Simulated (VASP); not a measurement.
# RbIn (Fd-3m) in VASP: single point with PBE

Aim: the single point of RbIn with PBE.

Program: VASP 6.6.1. These are calculated values, not measurements. Logs are shortened: lines on timing, memory, paths and dates and some standing lists are left out, and cuts for length are marked.

### Step 1. The cell of the first run

Symmetry: Fd-3m, No. 227, cubic system. Conventional cell: a = 7.914 Å, b = 7.914 Å, c = 7.914 Å, α = 90.00°, β = 90.00°, γ = 90.00°. Rb (site symmetry -43m) is surrounded by 4 In at 3.43 Å and 4 Rb at 3.43 Å. In (site symmetry -43m) is surrounded by 4 In at 3.43 Å and 4 Rb at 3.43 Å.

### Step 2. Single point, PBE (Li replaced by Rb, lengths x 1.204, strained and moved within the space group)

The input, INCAR:

```
ALGO = Normal ; EDIFF = 1E-7
ENCUT = 520 ; GGA = PE
ISIF = 2 ; ISMEAR = 0
LASPH = T ; LCHARG = T
LELF = T ; LREAL = F
LVHAR = T ; LWAVE = F
NBANDS = 30 ; NELM = 100
PREC = Accurate ; SIGMA = 0.1
```

The input, KPOINTS:

```
k-points
0
Gamma
  10 10 10
```

The input, POSCAR:

```
RbIn
1.0
    0.0000000000      3.9570096436      3.9570096436
    3.9570096436      0.0000000000      3.9570096436
    3.9570096436      3.9570096436      0.0000000000
Rb In
2 2
Direct
    0.0000000000      0.0000000000      0.0000000000
    0.2500000000      0.2500000000      0.2500000000
    0.5000000000      0.5000000000      0.5000000000
    0.7500000000      0.7500000000      0.7500000000
```

Potentials or basis: VASP PAW PBE potentials, release 64 (Rb_sv, In_d).

The run is started by

```sh
cat potpaw_PBE.64/Rb_sv/POTCAR potpaw_PBE.64/In_d/POTCAR > POTCAR
mpirun -np 1 vasp_std > vasp.out
```

OUTCAR:

```text
EDIFF = 1E-7
   ENCUT = 520
   GGA = PE
   ISIF = 2
   ISMEAR = 0
   LASPH = T
   LREAL = F
   NELM = 100
   PREC = Accurate

 ion  position               nearest neighbor table
   1  0.000  0.000  0.000-   2 3.43   4 3.43   4 3.43   4 3.43   4 3.43   2 3.43   2 3.43   2 3.43
                             3 3.96   3 3.96   3 3.96   3 3.96   3 3.96   3 3.96
   2  0.250  0.250  0.250-   1 3.43   3 3.43   1 3.43   1 3.43   1 3.43   3 3.43   3 3.43   3 3.43
                             4 3.96   4 3.96   4 3.96   4 3.96   4 3.96   4 3.96
   3  0.500  0.500  0.500-   2 3.43   4 3.43   2 3.43   2 3.43   2 3.43   4 3.43   4 3.43   4 3.43
                             1 3.96   1 3.96   1 3.96   1 3.96   1 3.96   1 3.96
   4  0.750  0.750  0.750-   1 3.43   3 3.43   3 3.43   3 3.43   3 3.43   1 3.43   1 3.43   1 3.43
                             2 3.96   2 3.96   2 3.96   2 3.96   2 3.96   2 3.96

  LATTYP: Found a face centered cubic cell.
 ALAT       =     7.9140192872

  Lattice vectors:

 A1 = (   0.0000000000,   3.9570096436,   3.9570096436)
 A2 = (   3.9570096436,   0.0000000000,   3.9570096436)
 A3 = (   3.9570096436,   3.9570096436,   0.0000000000)

Analysis of symmetry for initial positions (statically):
=====================================================================
 Subroutine PRICEL returns:
 Original cell was already a primitive cell.

 Routine SETGRP: Setting up the symmetry group for a
 face centered cubic supercell.

 Subroutine GETGRP returns: Found 48 space group operations
 (whereof 24 operations were pure point group operations)
 out of a pool of 48 trial point group operations.

The static configuration has the point symmetry T_d .
 The point group associated with its full space group is O_h .

Analysis of symmetry for dynamics (positions and initial velocities):
=====================================================================
 Subroutine PRICEL returns:
 Original cell was already a primitive cell.

 Routine SETGRP: Setting up the symmetry group for a
 face centered cubic supercell.

 Subroutine GETGRP returns: Found 48 space group operations
 (whereof 24 operations were pure point group operations)
 out of a pool of 48 trial point group operations.

The dynamic configuration has the point symmetry T_d .
 The point group associated with its full space group is O_h .

 Subroutine INISYM returns: Found 48 space group operations
 (whereof 24 operations are pure point group operations),
 and found     1 'primitive' translations

----------------------------------------------------------------------------------------

                                     Primitive cell

  volume of cell :     123.9171

  direct lattice vectors                    reciprocal lattice vectors
     0.000000000  3.957009644  3.957009644    -0.126358044  0.126358044  0.126358044
     3.957009644  0.000000000  3.957009644     0.126358044 -0.126358044  0.126358044
     3.957009644  3.957009644  0.000000000     0.126358044  0.126358044 -0.126358044

  length of vectors
     5.596056704  5.596056704  5.596056704     0.218858553  0.218858553  0.218858553

  position of ions in fractional coordinates (direct lattice)
     0.000000000  0.000000000  0.000000000
     0.250000000  0.250000000  0.250000000
     0.500000000  0.500000000  0.500000000
     0.750000000  0.750000000  0.750000000

  ion indices of the primitive-cell ions
   primitive index   ion index
                 1           1
                 2           2
                 3           3
                 4           4

----------------------------------------------------------------------------------------

 KPOINTS: k-points

Automatic generation of k-mesh.
 Grid dimensions read from file:
 generate k-points for:   10   10   10

 Generating k-lattice:

  Cartesian coordinates                     Fractional coordinates (reciprocal lattice)
    -0.012635804  0.012635804  0.012635804     0.100000000  0.000000000  0.000000000
     0.012635804 -0.012635804  0.012635804     0.000000000  0.100000000  0.000000000
     0.012635804  0.012635804 -0.012635804     0.000000000  0.000000000  0.100000000

  Length of vectors
     0.021885855  0.021885855  0.021885855

  Shift w.r.t. Gamma in fractional coordinates (k-lattice)
     0.000000000  0.000000000  0.000000000

 Subroutine IBZKPT returns following result:
 ===========================================

 Found     47 irreducible k-points:

 Following reciprocal coordinates:
            Coordinates               Weight
  0.000000  0.000000  0.000000      1.000000
  0.100000  0.000000  0.000000      8.000000
  0.200000  0.000000  0.000000      8.000000
  0.300000  0.000000  0.000000      8.000000
  0.400000  0.000000  0.000000      8.000000
  0.500000  0.000000  0.000000      4.000000
[... 16 lines left out ...]
  0.300000  0.300000  0.000000      6.000000
  0.400000  0.300000  0.000000     24.000000
 [... further k-points ...]
   k-points           NKPTS =     47   k-points in BZ     NKDIM =     47   number of bands    NBANDS=     30
   number of dos      NEDOS =    301   number of ions     NIONS =      4
   total plane-waves  NPLWV =  74088
   dimension x,y,z NGX =    42 NGY =   42 NGZ =   42
   dimension x,y,z NGXF=    84 NGYF=   84 NGZF=   84
   ions per type =               2   2
   NGX,Y,Z   is equivalent  to a cutoff of  12.48, 12.48, 12.48 a.u.
   NGXF,Y,Z  is equivalent  to a cutoff of  24.95, 24.95, 24.95 a.u.
 SYSTEM =  unknown system
   PREC   = accura    normal or accurate (medium, high low for compatibility)
   ISTART =      0    job   : 0-new  1-cont  2-samecut
   ICHARG =      2    charge: 1-file 2-atom 10-const
   ISPIN  =      1    spin polarized calculation?
   LNONCOLLINEAR =      F non collinear calculations
   LSORBIT =      F    spin-orbit coupling
   LASPH  =      T    aspherical Exc in radial PAW
   ENCUT  =  520.0 eV  38.22 Ry    6.18 a.u.  10.40 10.40 10.40*2*pi/ulx,y,z
   NELM   =    100;   NELMIN=  2; NELMDL= -5     # of ELM steps
   EDIFF  = 0.1E-06   stopping-criterion for ELM
   LREAL  =      F    real-space projection
   EDIFFG = 0.1E-05   stopping-criterion for IOM
   NSW    =      0    number of steps for IOM
   IBRION =     -1    ionic relax: 0-MD 1-quasi-New 2-CG
   NFREE  =      0    steps in history (QN), initial steepest desc. (CG)
   ISIF   =      2    stress and relaxation
   ISYM   =      2    0-nonsym 1-usesym 2-fastsym
   POTIM  = 0.5000    time-step for ionic-motion
   TEBEG  =    0.0;   TEEND  =   0.0 temperature during run
   PSTRESS=    0.0 pullay stress
   NELECT =      44.0000    total number of electrons
   NUPDOWN=      -1.0000    fix difference up-down
   EMIN   =  10.00;   EMAX   =-10.00  energy-range for DOS
   EFERMI =   0.00;   METHOD = LEGACY
   ISMEAR =     0;   SIGMA  =   0.10  broadening in eV -4-tet -1-fermi 0-gaus
   EFERMI_NEDOS =   21; number of points for ismear=-14 and -15
   IALGO  =     38    algorithm
   IMIX   =      4    mixing-type and parameters
     AMIX     =   0.40;   BMIX     =  1.00
     AMIX_MAG =   1.60;   BMIX_MAG =  1.00
  volume/ion in A,a.u.               =      30.98       209.06
  Fermi-wavevector in a.u.,A,eV,Ry     =   1.159263  2.190689 18.284741  1.343891
  Thomas-Fermi vector in A             =   2.295857
   LORBIT       =      0    0 simple, 1 ext, 2 COOP (PROOUT), +10 PAW based schemes
   GGA     = PE    functional components
   LHFCALC =     F    Hartree Fock is set to
   AEXX    =    0.0000 exact exchange contribution
   IVDW    =     0    specifies the selected vdW correction
   LEPSILON=     F    determine dielectric tensor
   LRPA    =     F    only Hartree local field effects (RPA)
 non-spin polarized calculation
 Gauss-broadening in eV      SIGMA  =   0.10
  energy-cutoff  :      520.00
  volume of cell :      123.92
 maximum number of plane-waves:      3383
 NGX is ok and might be reduce to    42
   NGX = 21   NGY = 21   NGZ = 21

 number of electron      43.9999983 magnetization

 Free energy of the ion-electron system (eV)
  ---------------------------------------------------
  ext. energy  EPLUGINS =         0.00000000
  ---------------------------------------------------
  free energy    TOTEN  =        -6.74936677 eV

  energy without entropy =       -6.74750272  energy(sigma->0) =       -6.74843475

 E-fermi :   4.3991     XC(G=0):  -9.1394

 val. band max:        4.3392697541   @ k =   0.1000   0.1000   0.0000
 cond. band min:       4.4287051300   @ k =   0.0000   0.0000   0.0000
 fundamental gap:      0.0894353759
 Fermi energy:         4.3990868941

 k-point     1 :       0.0000    0.0000    0.0000
  band No.  band energies     occupation
      1     -23.7807      2.00000
      2     -23.4956      2.00000
      3      -9.9916      2.00000
      4      -9.9916      2.00000
      5      -9.9916      2.00000
      6      -9.9583      2.00000
[... 22 lines left out ...]
     29       9.1677      0.00000
     30      10.7060      0.00000

 k-point     2 :       0.1000    0.0000    0.0000
  band No.  band energies     occupation
      1     -23.7756      2.00000
      2     -23.5009      2.00000
      3      -9.9954      2.00000
      4      -9.9954      2.00000
      5      -9.9862      2.00000
      6      -9.9533      2.00000
[... 22 lines left out ...]
     29       9.5020      0.00000
     30      10.6525      0.00000

 k-point     3 :       0.2000    0.0000    0.0000
  band No.  band energies     occupation
      1     -23.7610      2.00000
      2     -23.5158      2.00000
      3     -10.0004      2.00000
      4     -10.0004      2.00000
      5      -9.9757      2.00000
      6      -9.9463      2.00000
[... 22 lines left out ...]
     29       9.7873      0.00000
     30      10.5469      0.00000

 k-point     4 :       0.3000    0.0000    0.0000
  band No.  band energies     occupation
      1     -23.7402      2.00000
      2     -23.5370      2.00000
      3     -10.0013      2.00000
      4     -10.0013      2.00000
      5      -9.9685      2.00000
      6      -9.9463      2.00000
[... 616 lines left out ...]
     29       9.5864      0.00000
     30       9.6576      0.00000

 k-point    23 :       0.3000    0.3000    0.0000
  band No.  band energies     occupation
      1     -23.7225      2.00000
      2     -23.5551      2.00000
      3      -9.9930      2.00000
      4      -9.9930      2.00000
      5      -9.9879      2.00000
      6      -9.9315      2.00000
[... 22 lines left out ...]
     29      10.2469      0.00000
     30      10.2469      0.00000

 k-point    24 :       0.4000    0.3000    0.0000
  band No.  band energies     occupation
      1     -23.7020      2.00000
      2     -23.5758      2.00000
      3      -9.9994      2.00000
      4      -9.9962      2.00000
      5      -9.9733      2.00000
      6      -9.9249      2.00000
[... 22 lines left out ...]
     29       9.8156      0.00000
     30       9.9088      0.00000

 [... further k-points ...]

------------------------ aborting loop because EDIFF is reached ----------------------------------------

  FORCE on cell =-STRESS in cart. coord.  units (eV):
  Direction    XX          YY          ZZ          XY          YZ          ZX
  --------------------------------------------------------------------------------------
  -------------------------------------------------------------------------------------
  Total        2.9262633      2.9262633      2.9262633      0.0000000     -0.0000000     -0.0000000
  in kB       37.8349062     37.8349062     37.8349062      0.0000000     -0.0000000     -0.0000000
  external PRESSURE =      37.8349062 kB  Pullay stress =       0.0000000 kB

 VOLUME and BASIS-vectors are now :
 -----------------------------------------------------------------------------
  energy-cutoff  :      520.00
  volume of cell :      123.92
      direct lattice vectors                 reciprocal lattice vectors
     0.000000000  3.957009644  3.957009644    -0.126358044  0.126358044  0.126358044
     3.957009644  0.000000000  3.957009644     0.126358044 -0.126358044  0.126358044
     3.957009644  3.957009644  0.000000000     0.126358044  0.126358044 -0.126358044

 POSITION                                       TOTAL-FORCE (eV/Angst)
 -----------------------------------------------------------------------------------
      0.00000      0.00000      0.00000        -0.000000      0.000000     -0.000000
      1.97850      1.97850      1.97850        -0.000000      0.000000      0.000000
      3.95701      3.95701      3.95701        -0.000000     -0.000000     -0.000000
      5.93551      5.93551      5.93551         0.000000      0.000000      0.000000
 -----------------------------------------------------------------------------------
    total drift:                               -0.000000     -0.000000      0.000000

  FREE ENERGIE OF THE ION-ELECTRON SYSTEM (eV)
  ---------------------------------------------------
  free  energy   TOTEN  =        -6.7493667694 eV

  energy  without entropy=       -6.7475027212  energy(sigma->0) =       -6.74843475
```

It took 5.1 min on 1 thread of AMD EPYC 7R13 (Zen 3), shared host; peak memory 0.3 GiB.

What came out:

```
Free energy            : -6.7494 eV
Pressure               : 3.8 GPa
Band gap on the k mesh : none (metal or under the smearing width)
```
